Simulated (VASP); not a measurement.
# TiPd3 (P1) in VASP: further runs

The runs below take TiPd3 through single point, with PBEsol.

Program: VASP 6.6.1. These are calculated values, not measurements. Logs are shortened: lines on timing, memory, paths and dates and some standing lists are left out, and cuts for length are marked.

**1. The crystal as given**

The typed cell holds 4 atoms: a = 3.844 Å, b = 3.859 Å, c = 3.956 Å, α = 89.24°, β = 88.75°, γ = 90.83°.

**2. Single point, PBEsol**

Contents of INCAR:

```
SYSTEM = TiPd3
PREC = Accurate ; ENCUT = 520
EDIFF = 1E-6 ; ISMEAR = -1
SIGMA = 0.1 ; LREAL = .False.
LASPH = .True. ; NELM = 100
ALGO = Normal ; ISIF = 2
LWAVE = .False. ; LCHARG = .False.
GGA = PS ; NBANDS = 29
```

Contents of KPOINTS:

```
regular mesh
0
Gamma
  4 4 4
  0 0 0
```

Contents of POSCAR:

```
TiPd3
1.0
    3.8439100000     -0.0279700000      0.0426600000
   -0.0279700000      3.8583200000      0.0259900000
    0.0426600000      0.0259900000      3.9558900000
Ti Pd
1 3
Direct
    0.9943423791      0.0003331777      0.9982568941
    0.9963900000      0.4975000000      0.5136600000
    0.4996400000      0.9959800000      0.4965300000
    0.5107100000      0.5031000000      0.9963000000
```

Potentials or basis: VASP PAW PBE potentials, release 64 (Ti_sv, Pd).

Run with:

```console
> cat potpaw_PBE.64/Ti_sv/POTCAR potpaw_PBE.64/Pd/POTCAR > POTCAR
> mpirun -np 1 vasp_std > vasp.out
```

OUTCAR:

```text
SYSTEM = TiPd3
   PREC = Accurate
   ENCUT = 520
   EDIFF = 1E-6
   ISMEAR = -1
   LREAL = .False.
   LASPH = .True.
   NELM = 100
   ISIF = 2
   GGA = PS

 ion  position               nearest neighbor table
   1  0.994  0.000  0.998-   4 2.65   2 2.69   4 2.71   3 2.71   2 2.75   3 2.75   4 2.76   3 2.78
                             4 2.78   2 2.80   3 2.80   2 2.82
   2  0.996  0.498  0.514-   4 2.64   1 2.69   3 2.70   3 2.71   3 2.73   1 2.75   3 2.76   4 2.78
                             1 2.80   4 2.80   4 2.81   1 2.82
   3  0.500  0.996  0.497-   2 2.70   2 2.71   1 2.71   4 2.73   2 2.73   1 2.75   2 2.76   4 2.76
                             4 2.76   1 2.78   1 2.80   4 2.80
   4  0.511  0.503  0.996-   2 2.64   1 2.65   1 2.71   3 2.73   1 2.76   3 2.76   3 2.76   2 2.78
                             1 2.78   2 2.80   3 2.80   2 2.81

  LATTYP: Found a triclinic cell.
 ALAT       =     5.4071889211
 B/A-ratio  =     0.7109513879
 C/A-ratio  =     1.0287570184
 COS(alpha) =     0.0055035554
 COS(beta)  =     0.5055999700
 COS(gamma) =     0.7006407614

  Lattice vectors:

 A1 = (  -3.8159400000,  -3.8303500000,  -0.0686500000)
 A2 = (  -3.8439100000,   0.0279700000,  -0.0426600000)
 A3 = (  -0.0146900000,  -3.8843100000,  -3.9818800000)

Analysis of symmetry for initial positions (statically):
=====================================================================
 Subroutine PRICEL returns:
 Original cell was already a primitive cell.

 Routine SETGRP: Setting up the symmetry group for a
 triclinic supercell.

 Subroutine GETGRP returns: Found  1 space group operations
 (whereof  1 operations were pure point group operations)
 out of a pool of  2 trial point group operations.

The static configuration has the point symmetry C_1 .

Analysis of symmetry for dynamics (positions and initial velocities):
=====================================================================
 Subroutine PRICEL returns:
 Original cell was already a primitive cell.

 Routine SETGRP: Setting up the symmetry group for a
 triclinic supercell.

 Subroutine GETGRP returns: Found  1 space group operations
 (whereof  1 operations were pure point group operations)
 out of a pool of  2 trial point group operations.

The dynamic configuration has the point symmetry C_1 .

 Subroutine INISYM returns: Found  1 space group operations
 (whereof  1 operations are pure point group operations),
 and found     1 'primitive' translations

----------------------------------------------------------------------------------------

                                     Primitive cell

  volume of cell :      58.6572

  direct lattice vectors                    reciprocal lattice vectors
     3.843910000 -0.027970000  0.042660000     0.260196915  0.001905223 -0.002818460
    -0.027970000  3.858320000  0.025990000     0.001905223  0.259205583 -0.001723514
     0.042660000  0.025990000  3.955890000    -0.002818460 -0.001723514  0.252829333

  length of vectors
     3.844248468  3.858508912  3.956205385     0.260219154  0.259218314  0.252850916

  position of ions in fractional coordinates (direct lattice)
     0.994342379  0.000333178  0.998256894
     0.996390000  0.497500000  0.513660000
     0.499640000  0.995980000  0.496530000
     0.510710000  0.503100000  0.996300000

  ion indices of the primitive-cell ions
   primitive index   ion index
                 1           1
                 2           2
                 3           3
                 4           4

----------------------------------------------------------------------------------------

 KPOINTS: regular mesh

Automatic generation of k-mesh.
 Grid dimensions read from file:
 generate k-points for:    4    4    4

 Generating k-lattice:

  Cartesian coordinates                     Fractional coordinates (reciprocal lattice)
     0.065049229  0.000476306 -0.000704615     0.250000000  0.000000000 -0.000000000
     0.000476306  0.064801396 -0.000430878     0.000000000  0.250000000  0.000000000
    -0.000704615 -0.000430878  0.063207333    -0.000000000  0.000000000  0.250000000

  Length of vectors
     0.065054789  0.064804579  0.063212729

  Shift w.r.t. Gamma in fractional coordinates (k-lattice)
     0.000000000  0.000000000  0.000000000

 Subroutine IBZKPT returns following result:
 ===========================================

 Found     36 irreducible k-points:

 Following reciprocal coordinates:
            Coordinates               Weight
  0.000000  0.000000  0.000000      1.000000
  0.250000 -0.000000 -0.000000      2.000000
  0.500000 -0.000000 -0.000000      1.000000
  0.000000  0.250000 -0.000000      2.000000
  0.250000  0.250000 -0.000000      2.000000
  0.500000  0.250000  0.000000      2.000000
[... 16 lines left out ...]
 -0.000000 -0.250000  0.250000      2.000000
  0.250000 -0.250000  0.250000      2.000000
 [... further k-points ...]
   k-points           NKPTS =     36   k-points in BZ     NKDIM =     36   number of bands    NBANDS=     29
   number of dos      NEDOS =    301   number of ions     NIONS =      4
   total plane-waves  NPLWV =  27000
   dimension x,y,z NGX =    30 NGY =   30 NGZ =   30
   dimension x,y,z NGXF=    60 NGYF=   60 NGZF=   60
   ions per type =               1   3
   NGX,Y,Z   is equivalent  to a cutoff of  12.97, 12.93, 12.61 a.u.
   NGXF,Y,Z  is equivalent  to a cutoff of  25.95, 25.85, 25.21 a.u.
 SYSTEM =  TiPd3
   PREC   = accura    normal or accurate (medium, high low for compatibility)
   ISTART =      0    job   : 0-new  1-cont  2-samecut
   ICHARG =      2    charge: 1-file 2-atom 10-const
   ISPIN  =      1    spin polarized calculation?
   LNONCOLLINEAR =      F non collinear calculations
   LSORBIT =      F    spin-orbit coupling
   LASPH  =      T    aspherical Exc in radial PAW
   ENCUT  =  520.0 eV  38.22 Ry    6.18 a.u.   7.15  7.17  7.36*2*pi/ulx,y,z
   NELM   =    100;   NELMIN=  2; NELMDL= -5     # of ELM steps
   EDIFF  = 0.1E-05   stopping-criterion for ELM
   LREAL  =      F    real-space projection
   EDIFFG = 0.1E-04   stopping-criterion for IOM
   NSW    =      0    number of steps for IOM
   IBRION =     -1    ionic relax: 0-MD 1-quasi-New 2-CG
   NFREE  =      0    steps in history (QN), initial steepest desc. (CG)
   ISIF   =      2    stress and relaxation
   ISYM   =      2    0-nonsym 1-usesym 2-fastsym
   POTIM  = 0.5000    time-step for ionic-motion
   TEBEG  =    0.0;   TEEND  =   0.0 temperature during run
   PSTRESS=    0.0 pullay stress
   NELECT =      42.0000    total number of electrons
   NUPDOWN=      -1.0000    fix difference up-down
   EMIN   =  10.00;   EMAX   =-10.00  energy-range for DOS
   EFERMI =   0.00;   METHOD = LEGACY
   ISMEAR =    -1;   SIGMA  =   0.10  broadening in eV -4-tet -1-fermi 0-gaus
   EFERMI_NEDOS =   21; number of points for ismear=-14 and -15
   IALGO  =     38    algorithm
   IMIX   =      4    mixing-type and parameters
     AMIX     =   0.40;   BMIX     =  1.00
     AMIX_MAG =   1.60;   BMIX_MAG =  1.00
  volume/ion in A,a.u.               =      14.66        98.96
  Fermi-wavevector in a.u.,A,eV,Ry     =   1.464595  2.767683 29.185023  2.145039
  Thomas-Fermi vector in A             =   2.580552
   LORBIT       =      0    0 simple, 1 ext, 2 COOP (PROOUT), +10 PAW based schemes
   GGA     = PS    functional components
   LHFCALC =     F    Hartree Fock is set to
   AEXX    =    0.0000 exact exchange contribution
   IVDW    =     0    specifies the selected vdW correction
   LEPSILON=     F    determine dielectric tensor
   LRPA    =     F    only Hartree local field effects (RPA)
 non-spin polarized calculation
  energy-cutoff  :      520.00
  volume of cell :       58.66
 maximum number of plane-waves:      1592
 NGX is ok and might be reduce to    30
   NGX = 15   NGY = 15   NGZ = 15

 number of electron      42.0000000 magnetization

 Free energy of the ion-electron system (eV)
  ---------------------------------------------------
  ext. energy  EPLUGINS =         0.00000000
  ---------------------------------------------------
  free energy    TOTEN  =       -28.85898374 eV

  energy without entropy =      -28.81089563  energy(sigma->0) =      -28.83493968

 E-fermi :  10.6019     XC(G=0): -13.1915

 val. band max:       10.5666800600   @ k =   0.5000  -0.0000  -0.0000
 cond. band min:      10.6346638531   @ k =   0.5000   0.5000   0.5000
 fundamental gap:      0.0679837931
 Fermi energy:        10.6018876629

 k-point     1 :       0.0000    0.0000    0.0000
  band No.  band energies     occupation
      1     -47.1902      2.00000
      2     -23.5042      2.00000
      3     -23.4969      2.00000
      4     -23.4937      2.00000
      5       2.7233      2.00000
      6       4.4948      2.00000
[... 21 lines left out ...]
     28      13.4117      0.00000
     29      20.3037      0.00000

 k-point     2 :       0.2500   -0.0000   -0.0000
  band No.  band energies     occupation
      1     -47.1893      2.00000
      2     -23.5094      2.00000
      3     -23.5041      2.00000
      4     -23.4984      2.00000
      5       3.4756      2.00000
      6       4.9082      2.00000
[... 21 lines left out ...]
     28      15.8180      0.00000
     29      20.1138      0.00000

 k-point     3 :       0.5000   -0.0000   -0.0000
  band No.  band energies     occupation
      1     -47.1884      2.00000
      2     -23.5224      2.00000
      3     -23.5065      2.00000
      4     -23.5004      2.00000
      5       4.7782      2.00000
      6       5.2343      2.00000
[... 21 lines left out ...]
     28      18.7476      0.00000
     29      18.9909      0.00000

 k-point     4 :       0.0000    0.2500   -0.0000
  band No.  band energies     occupation
      1     -47.1893      2.00000
      2     -23.5101      2.00000
      3     -23.5055      2.00000
      4     -23.4957      2.00000
      5       3.4700      2.00000
      6       4.9059      2.00000
[... 21 lines left out ...]
     28      15.8652      0.00000
     29      20.1276      0.00000

 k-point     5 :       0.2500    0.2500   -0.0000
  band No.  band energies     occupation
      1     -47.1886      2.00000
      2     -23.5117      2.00000
      3     -23.5075      2.00000
      4     -23.5048      2.00000
      5       4.1461      2.00000
      6       5.2602      2.00000
[... 21 lines left out ...]
     28      17.0003      0.00000
     29      18.5703      0.00000
[... 510 lines left out ...]
     28      13.4149      0.00000
     29      18.5838      0.00000

 k-point    22 :      -0.2500    0.5000    0.2500
  band No.  band energies     occupation
      1     -47.1879      2.00000
      2     -23.5175      2.00000
      3     -23.5122      2.00000
      4     -23.5066      2.00000
      5       5.1145      2.00000
      6       5.2373      2.00000
[... 21 lines left out ...]
     28      15.0890      0.00000
     29      17.3613      0.00000

 k-point    23 :      -0.0000   -0.2500    0.2500
  band No.  band energies     occupation
      1     -47.1888      2.00000
      2     -23.5143      2.00000
      3     -23.5094      2.00000
      4     -23.4976      2.00000
      5       4.1140      2.00000
      6       5.2407      2.00000
[... 21 lines left out ...]
     28      17.3873      0.00000
     29      18.1963      0.00000

 k-point    24 :       0.2500   -0.2500    0.2500
  band No.  band energies     occupation
      1     -47.1884      2.00000
      2     -23.5156      2.00000
      3     -23.5086      2.00000
      4     -23.5032      2.00000
      5       4.4290      2.00000
      6       5.2326      2.00000
[... 21 lines left out ...]
     28      14.5498      0.00000
     29      18.9105      0.00000

 [... further k-points ...]
[... 5 lines left out ...]
  --------------------------------------------------------------------------------------
  -------------------------------------------------------------------------------------
  Total       -0.2818909     -0.5382280     -1.5733223      0.6636786     -0.5224879     -1.0124106
  in kB       -7.6996432    -14.7013019    -42.9741405     18.1278910    -14.2713709    -27.6532492
  external PRESSURE =     -21.7916952 kB  Pullay stress =       0.0000000 kB

 VOLUME and BASIS-vectors are now :
 -----------------------------------------------------------------------------
  energy-cutoff  :      520.00
  volume of cell :       58.66
      direct lattice vectors                 reciprocal lattice vectors
     3.843910000 -0.027970000  0.042660000     0.260196915  0.001905223 -0.002818460
    -0.027970000  3.858320000  0.025990000     0.001905223  0.259205583 -0.001723514
     0.042660000  0.025990000  3.955890000    -0.002818460 -0.001723514  0.252829333

 POSITION                                       TOTAL-FORCE (eV/Angst)
 -----------------------------------------------------------------------------------
      3.86474     -0.00058      3.99142         0.135331      0.001356      0.060858
      3.83803      1.90500      2.08742         0.405660     -0.012509     -0.496736
      1.91390      3.84174      2.01142        -0.073539      0.171355     -0.008859
      1.99155      1.95273      3.97612        -0.467452     -0.160203      0.444737
 -----------------------------------------------------------------------------------
    total drift:                                0.000103      0.000125     -0.000192

  FREE ENERGIE OF THE ION-ELECTRON SYSTEM (eV)
  ---------------------------------------------------
  free  energy   TOTEN  =       -28.8589837370 eV

  energy  without entropy=      -28.8108956295  energy(sigma->0) =      -28.83493968
```

Run time: 2 min. Hardware: 1 thread of AMD EPYC 7R13, shared host; peak memory 0.17 GiB.

What came out:

```yaml
Free_energy: -28.8590 eV
Pressure: -2.2 GPa
Largest_force: 0.665 eV/Å
Band_gap_on_the_k_mesh: none (metal or under the smearing width)
```

Forces on the atoms (eV/Å):
```
Ti   0.135  0.001  0.061
Pd   0.406 -0.013 -0.497
Pd  -0.074  0.171 -0.009
Pd  -0.467 -0.160  0.445
```

Levels at points of the mesh, in eV from the Fermi level:
| k point | band 19 | band 20 | band 21 | band 22 | band 23 | band 24 |
| --- | --- | --- | --- | --- | --- | --- |
| (0.00, 0.00, 0.00) | -0.50 | -0.32 | 1.26 | 1.29 | 1.87 | 1.89 |
| (0.50, 0.00, 0.00) | -2.15 | -1.52 | -0.54 | -0.04 | 0.04 | 0.67 |
| (0.00, 0.50, 0.00) | -2.22 | -1.49 | -0.54 | -0.04 | 0.11 | 0.68 |
| (0.50, 0.50, 0.00) | -2.19 | -1.96 | -1.91 | 0.38 | 0.44 | 0.69 |
| (0.00, 0.00, 0.50) | -2.19 | -1.34 | -0.32 | 0.06 | 0.14 | 0.68 |
| (0.50, 0.00, 0.50) | -2.28 | -2.05 | -1.96 | 0.33 | 0.44 | 0.63 |
| (0.00, 0.50, 0.50) | -2.30 | -2.06 | -1.98 | 0.35 | 0.41 | 0.62 |
| (0.50, 0.50, 0.50) | -0.76 | 0.03 | 0.07 | 0.16 | 0.43 | 1.03 |

Caveat: the k mesh is coarse (spacing up to 0.41 Å⁻¹), so the values aren't converged; the PAW data sets were made with another functional, which shifts forces and pressure a little.

[end of part 1 of 2]
